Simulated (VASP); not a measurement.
# MgCd3 (P-6m2) in VASP: notebook

Runs on MgCd3. Level: PBEsol. Tasks: single point.

All numbers are computed with VASP 6.6.1; they aren't measurements. Logs are shortened: lines on timing, memory, paths and dates and some standing lists are left out, and cuts for length are marked.

## Step 1: The cell of the first run

It takes space group P-6m2 (No. 187, hexagonal). The conventional cell has a = 3.160 Å, b = 3.160 Å, c = 10.121 Å, α = 90.00°, β = 90.00°, γ = 120.00°. Mg (site symmetry -6m2) has 6 Cd at 3.10 Å and 6 Mg at 3.16 Å within 4.1 Å. Cd (site symmetry -6m2) has 12 Cd at 3.14 to 3.16 Å within 4.1 Å. Within 4.1 Å of Cd (site symmetry 3m) lie 3 Mg at 3.10 Å and 9 Cd at 3.14 to 3.16 Å.

## Step 2: Single point, PBEsol

INCAR reads:

```
SYSTEM = MgCd3
PREC = Accurate
ENCUT = 520
EDIFF = 1E-6
ISMEAR = -1
SIGMA = 0.05
LREAL = .FALSE.
LASPH = .TRUE.
NELM = 80
ALGO = Normal
ISIF = 2
LWAVE = .FALSE.
LCHARG = .FALSE.
GGA = PS
NBANDS = 27
```

KPOINTS reads:

```
regular mesh
0
G
  8 8 3
  0 0 0
```

POSCAR reads:

```
MgCd3
1.0
    3.1604867443      0.0000000000      0.0000000000
   -1.5802433772      2.7370618120      0.0000000000
    0.0000000000      0.0000000000     10.1213752840
Mg Cd
1 3
Direct
    0.0000000000      0.0000000000      0.5000000000
    0.0000000000      0.0000000000      0.0000000000
    0.6666666667      0.3333333333      0.7477864600
    0.6666666667      0.3333333333      0.2522135400
```

Potentials or basis: VASP PAW PBE potentials, release 64 (Mg, Cd).

Run with:

```sh
$ cat potpaw_PBE.64/Mg/POTCAR potpaw_PBE.64/Cd/POTCAR > POTCAR
$ mpirun -np 1 vasp_std > vasp.out
```

OUTCAR:

```text
SYSTEM = MgCd3
   PREC = Accurate
   ENCUT = 520
   EDIFF = 1E-6
   ISMEAR = -1
   LREAL = .FALSE.
   LASPH = .TRUE.
   NELM = 80
   ISIF = 2
   GGA = PS

 ion  position               nearest neighbor table
   1  0.000  0.000  0.500-   3 3.10   4 3.10   3 3.10   4 3.10   3 3.10   4 3.10
   2  0.000  0.000  0.000-   3 3.14   4 3.14   3 3.14   4 3.14   3 3.14   4 3.14
   3  0.667  0.333  0.748-   1 3.10   1 3.10   1 3.10   2 3.14   2 3.14   2 3.14
   4  0.667  0.333  0.252-   1 3.10   1 3.10   1 3.10   2 3.14   2 3.14   2 3.14

  LATTYP: Found a hexagonal cell.
 ALAT       =     3.1604867443
 C/A-ratio  =     3.2024735754

  Lattice vectors:

 A1 = (   3.1604867443,   0.0000000000,   0.0000000000)
 A2 = (  -1.5802433772,   2.7370618120,   0.0000000000)
 A3 = (   0.0000000000,   0.0000000000,  10.1213752840)

Analysis of symmetry for initial positions (statically):
=====================================================================
 Subroutine PRICEL returns:
 Original cell was already a primitive cell.

 Routine SETGRP: Setting up the symmetry group for a
 hexagonal supercell.

 Subroutine GETGRP returns: Found 12 space group operations
 (whereof 12 operations were pure point group operations)
 out of a pool of 24 trial point group operations.

The static configuration has the point symmetry D_3h.

Analysis of symmetry for dynamics (positions and initial velocities):
=====================================================================
 Subroutine PRICEL returns:
 Original cell was already a primitive cell.

 Routine SETGRP: Setting up the symmetry group for a
 hexagonal supercell.

 Subroutine GETGRP returns: Found 12 space group operations
 (whereof 12 operations were pure point group operations)
 out of a pool of 24 trial point group operations.

The dynamic configuration has the point symmetry D_3h.

 Subroutine INISYM returns: Found 12 space group operations
 (whereof 12 operations are pure point group operations),
 and found     1 'primitive' translations

----------------------------------------------------------------------------------------

                                     Primitive cell

  volume of cell :      87.5544

  direct lattice vectors                    reciprocal lattice vectors
     3.160486744  0.000000000  0.000000000     0.316406959  0.182677643  0.000000000
    -1.580243377  2.737061812  0.000000000     0.000000000  0.365355286  0.000000000
     0.000000000  0.000000000 10.121375284     0.000000000  0.000000000  0.098800802

  length of vectors
     3.160486744  3.160486750 10.121375284     0.365355286  0.365355286  0.098800802

  position of ions in fractional coordinates (direct lattice)
     0.000000000  0.000000000  0.500000000
     0.000000000  0.000000000  0.000000000
     0.666666667  0.333333333  0.747786460
     0.666666667  0.333333333  0.252213540

  ion indices of the primitive-cell ions
   primitive index   ion index
                 1           1
                 2           2
                 3           3
                 4           4

----------------------------------------------------------------------------------------

 KPOINTS: regular mesh

Automatic generation of k-mesh.
 Grid dimensions read from file:
 generate k-points for:    8    8    3

 Generating k-lattice:

  Cartesian coordinates                     Fractional coordinates (reciprocal lattice)
     0.039550870  0.022834705  0.000000000     0.125000000 -0.000000000  0.000000000
     0.000000000  0.045669411  0.000000000     0.000000000  0.125000000  0.000000000
     0.000000000  0.000000000  0.032933601     0.000000000  0.000000000  0.333333333

  Length of vectors
     0.045669411  0.045669411  0.032933601

  Shift w.r.t. Gamma in fractional coordinates (k-lattice)
     0.000000000  0.000000000  0.000000000

 Subroutine IBZKPT returns following result:
 ===========================================

 Found     20 irreducible k-points:

 Following reciprocal coordinates:
            Coordinates               Weight
  0.000000  0.000000  0.000000      1.000000
  0.125000  0.000000  0.000000      6.000000
  0.250000  0.000000  0.000000      6.000000
  0.375000 -0.000000  0.000000      6.000000
  0.500000  0.000000  0.000000      3.000000
  0.125000  0.125000  0.000000      6.000000
[... 12 lines left out ...]
  0.250000  0.250000  0.333333     12.000000
  0.375000  0.250000  0.333333     12.000000
   k-points           NKPTS =     20   k-points in BZ     NKDIM =     20   number of bands    NBANDS=     27
   number of dos      NEDOS =    301   number of ions     NIONS =      4
   total plane-waves  NPLWV =  46080
   dimension x,y,z NGX =    24 NGY =   24 NGZ =   80
   dimension x,y,z NGXF=    48 NGYF=   48 NGZF=  160
   ions per type =               1   3
   NGX,Y,Z   is equivalent  to a cutoff of  12.62, 12.62, 13.14 a.u.
   NGXF,Y,Z  is equivalent  to a cutoff of  25.25, 25.25, 26.28 a.u.
 SYSTEM =  MgCd3
   PREC   = accura    normal or accurate (medium, high low for compatibility)
   ISTART =      0    job   : 0-new  1-cont  2-samecut
   ICHARG =      2    charge: 1-file 2-atom 10-const
   ISPIN  =      1    spin polarized calculation?
   LNONCOLLINEAR =      F non collinear calculations
   LSORBIT =      F    spin-orbit coupling
   LASPH  =      T    aspherical Exc in radial PAW
   ENCUT  =  520.0 eV  38.22 Ry    6.18 a.u.   5.88  5.88 18.82*2*pi/ulx,y,z
   NELM   =     80;   NELMIN=  2; NELMDL= -5     # of ELM steps
   EDIFF  = 0.1E-05   stopping-criterion for ELM
   LREAL  =      F    real-space projection
   EDIFFG = 0.1E-04   stopping-criterion for IOM
   NSW    =      0    number of steps for IOM
   IBRION =     -1    ionic relax: 0-MD 1-quasi-New 2-CG
   NFREE  =      0    steps in history (QN), initial steepest desc. (CG)
   ISIF   =      2    stress and relaxation
   ISYM   =      2    0-nonsym 1-usesym 2-fastsym
   POTIM  = 0.5000    time-step for ionic-motion
   TEBEG  =    0.0;   TEEND  =   0.0 temperature during run
   PSTRESS=    0.0 pullay stress
   NELECT =      38.0000    total number of electrons
   NUPDOWN=      -1.0000    fix difference up-down
   EMIN   =  10.00;   EMAX   =-10.00  energy-range for DOS
   EFERMI =   0.00;   METHOD = LEGACY
   ISMEAR =    -1;   SIGMA  =   0.05  broadening in eV -4-tet -1-fermi 0-gaus
   EFERMI_NEDOS =   21; number of points for ismear=-14 and -15
   IALGO  =     38    algorithm
   IMIX   =      4    mixing-type and parameters
     AMIX     =   0.40;   BMIX     =  1.00
     AMIX_MAG =   1.60;   BMIX_MAG =  1.00
  volume/ion in A,a.u.               =      21.89       147.71
  Fermi-wavevector in a.u.,A,eV,Ry     =   1.239491  2.342298 20.903142  1.536338
  Thomas-Fermi vector in A             =   2.373972
   LORBIT       =      0    0 simple, 1 ext, 2 COOP (PROOUT), +10 PAW based schemes
   GGA     = PS    functional components
   LHFCALC =     F    Hartree Fock is set to
   AEXX    =    0.0000 exact exchange contribution
   IVDW    =     0    specifies the selected vdW correction
   LEPSILON=     F    determine dielectric tensor
   LRPA    =     F    only Hartree local field effects (RPA)
 non-spin polarized calculation
  energy-cutoff  :      520.00
  volume of cell :       87.55
 maximum number of plane-waves:      2372
 NGX is ok and might be reduce to    24
   NGX = 11   NGY = 11   NGZ = 37

 number of electron      37.9999983 magnetization

 Free energy of the ion-electron system (eV)
  ---------------------------------------------------
  ext. energy  EPLUGINS =         0.00000000
  ---------------------------------------------------
  free energy    TOTEN  =        -5.48921345 eV

  energy without entropy =       -5.47452059  energy(sigma->0) =       -5.48186702

 E-fermi :   2.6781     XC(G=0): -10.5333

 val. band max:        2.6697878995   @ k =   0.5000   0.0000   0.0000
 cond. band min:       2.6873944475   @ k =   0.3750   0.1250   0.3333
 fundamental gap:      0.0176065480
 Fermi energy:         2.6781463561

 k-point     1 :       0.0000    0.0000    0.0000
  band No.  band energies     occupation
      1      -6.7636      2.00000
      2      -6.5751      2.00000
      3      -6.3975      2.00000
      4      -6.3053      2.00000
      5      -6.3053      2.00000
      6      -6.2973      2.00000
[... 19 lines left out ...]
     26      15.3693      0.00000
     27      15.5802      0.00000

 k-point     2 :       0.1250    0.0000    0.0000
  band No.  band energies     occupation
      1      -6.6813      2.00000
      2      -6.4979      2.00000
      3      -6.3930      2.00000
      4      -6.3318      2.00000
      5      -6.3192      2.00000
      6      -6.2434      2.00000
[... 19 lines left out ...]
     26      12.6648      0.00000
     27      14.1198      0.00000

 k-point     3 :       0.2500    0.0000    0.0000
  band No.  band energies     occupation
      1      -6.6904      2.00000
      2      -6.5567      2.00000
      3      -6.4882      2.00000
      4      -6.4089      2.00000
      5      -6.3284      2.00000
      6      -6.2313      2.00000
[... 19 lines left out ...]
     26      10.9344      0.00000
     27      12.4865      0.00000

 k-point     4 :       0.3750   -0.0000    0.0000
  band No.  band energies     occupation
      1      -6.8196      2.00000
      2      -6.7080      2.00000
      3      -6.6598      2.00000
      4      -6.6086      2.00000
      5      -6.4677      2.00000
      6      -6.2702      2.00000
[... 19 lines left out ...]
     26       9.7619      0.00000
     27      11.1581      0.00000
[... 396 lines left out ...]
      4      -6.5742      2.00000
      5      -6.4295      2.00000
      6      -6.3705      2.00000
[... 19 lines left out ...]
     26       8.0987      0.00000
     27       9.6012      0.00000

 k-point    19 :       0.2500    0.2500    0.3333
  band No.  band energies     occupation
      1      -6.6357      2.00000
      2      -6.5968      2.00000
      3      -6.4833      2.00000
      4      -6.4673      2.00000
      5      -6.3392      2.00000
      6      -6.3251      2.00000
[... 19 lines left out ...]
     26       7.4274      0.00000
     27       8.4382      0.00000

 k-point    20 :       0.3750    0.2500    0.3333
  band No.  band energies     occupation
      1      -6.6648      2.00000
      2      -6.5804      2.00000
      3      -6.4712      2.00000
      4      -6.4661      2.00000
      5      -6.2957      2.00000
      6      -6.2634      2.00000
[... 19 lines left out ...]
     26       6.7656      0.00000
     27       8.1564      0.00000

------------------------ aborting loop because EDIFF is reached ----------------------------------------

  FORCE on cell =-STRESS in cart. coord.  units (eV):
  Direction    XX          YY          ZZ          XY          YZ          ZX
  --------------------------------------------------------------------------------------
  -------------------------------------------------------------------------------------
  Total       -1.0715722     -1.0715722     -1.5115053      0.0000000      0.0000000      0.0000000
  in kB      -19.6089302    -19.6089303    -27.6593621      0.0000000      0.0000000      0.0000000
  external PRESSURE =     -22.2924075 kB  Pullay stress =       0.0000000 kB

 VOLUME and BASIS-vectors are now :
 -----------------------------------------------------------------------------
  energy-cutoff  :      520.00
  volume of cell :       87.55
      direct lattice vectors                 reciprocal lattice vectors
     3.160486744  0.000000000  0.000000000     0.316406959  0.182677643  0.000000000
    -1.580243377  2.737061812  0.000000000     0.000000000  0.365355286  0.000000000
     0.000000000  0.000000000 10.121375284     0.000000000  0.000000000  0.098800802

 POSITION                                       TOTAL-FORCE (eV/Angst)
 -----------------------------------------------------------------------------------
      0.00000      0.00000      5.06069         0.000000     -0.000000      0.000000
      0.00000      0.00000      0.00000         0.000000      0.000000      0.000000
      1.58024      0.91235      7.56863        -0.000000     -0.000000      0.033916
      1.58024      0.91235      2.55275         0.000000     -0.000000     -0.033916
 -----------------------------------------------------------------------------------
    total drift:                               -0.000000      0.000000      0.000000

  FREE ENERGIE OF THE ION-ELECTRON SYSTEM (eV)
  ---------------------------------------------------
  free  energy   TOTEN  =        -5.4892134530 eV

  energy  without entropy=       -5.4745205922  energy(sigma->0) =       -5.48186702
```

Wall time 18 s (1 thread of Intel Xeon 6975P-C (Granite Rapids), shared host); peak memory 0.21 GiB.

What came out:

| Property | Result |
| --- | --- |
| Free energy | -5.4892 eV |
| Pressure | -2.2 GPa |
| Largest force | 0.034 eV/Å |
| Band gap on the k mesh | zero (band 19 reaches 3.88 eV, above the bottom of band 20 at 1.62 eV) |

Forces in eV/Å, atoms in the order of the input:
```
Mg   0.000  0.000  0.000
Cd   0.000  0.000  0.000
Cd   0.000  0.000  0.034
Cd   0.000  0.000 -0.034
```

Levels at points of the mesh, in eV from the Fermi level:
```
           k point  band 16  band 17  band 18  band 19  band 20  band 21  band 22  band 23
(0.00, 0.00, 0.00)    -8.32    -6.92    -6.35    -2.09    -1.06     5.82     6.70    11.38
(0.50, 0.00, 0.00)    -2.64    -2.50    -1.60    -1.49    -0.74    -0.01     3.02     3.13
```

Caveat: the PAW data sets were made with another functional, which shifts forces and pressure a little.

(Part 1 of 3 ends here.)
